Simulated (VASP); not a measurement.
Y2CN2O2, 7 atoms in the cell. The structure is trigonal, space group P-3m1 (No. 164). Conventional cell: a = 3.699 Å, b = 3.699 Å, c = 8.169 Å, α = 90.00°, β = 90.00°, γ = 120.00°. Y (site symmetry 3m) has 4 O at 2.22 to 2.29 Å as nearest neighbours. C (site symmetry -3m) has 2 N at 1.23 Å as nearest neighbours. Around N (site symmetry 3m) lie 1 C at 1.23 Å. Around O (site symmetry 3m) lie 4 Y at 2.22 to 2.29 Å. The cell comes from a database or a generator and needn't be the stable form of this composition.

| Property | Result |
| --- | --- |
| Program | VASP 6.6.1 |
| Task | single point |
| Functional | PBE |
| Potentials or basis | VASP PAW PBE potentials, release 64 (Y_sv, C, N, O) |
| Cutoff | 520 eV |
| k mesh | 5 × 5 × 2 |
| Occupations | gaussian, width 0.01 eV |
| Spin | no spin polarisation |
| Dipole correction | no |
| Further INCAR settings | ALGO = Normal; EDIFF = 1e-06; NBANDS = 33 |

Potentials or basis: VASP PAW PBE potentials, release 64 (Y_sv, C, N, O).

The run is started by

```sh
$ cat potpaw_PBE.64/Y_sv/POTCAR potpaw_PBE.64/C/POTCAR potpaw_PBE.64/N/POTCAR potpaw_PBE.64/O/POTCAR > POTCAR
$ mpirun -np 1 vasp_std > vasp.out
```

Hardware: 1 thread of AMD EPYC 9R45 96-Core Processor (Zen 5), on a shared host.

Problem. Estimate the wall time of this run.

Solution. It took 22 s on 1 thread of AMD EPYC 9R45 96-Core Processor (Zen 5), on a shared host, peak memory 0.2 GiB. Counts: scf iterations 17, k points 10.
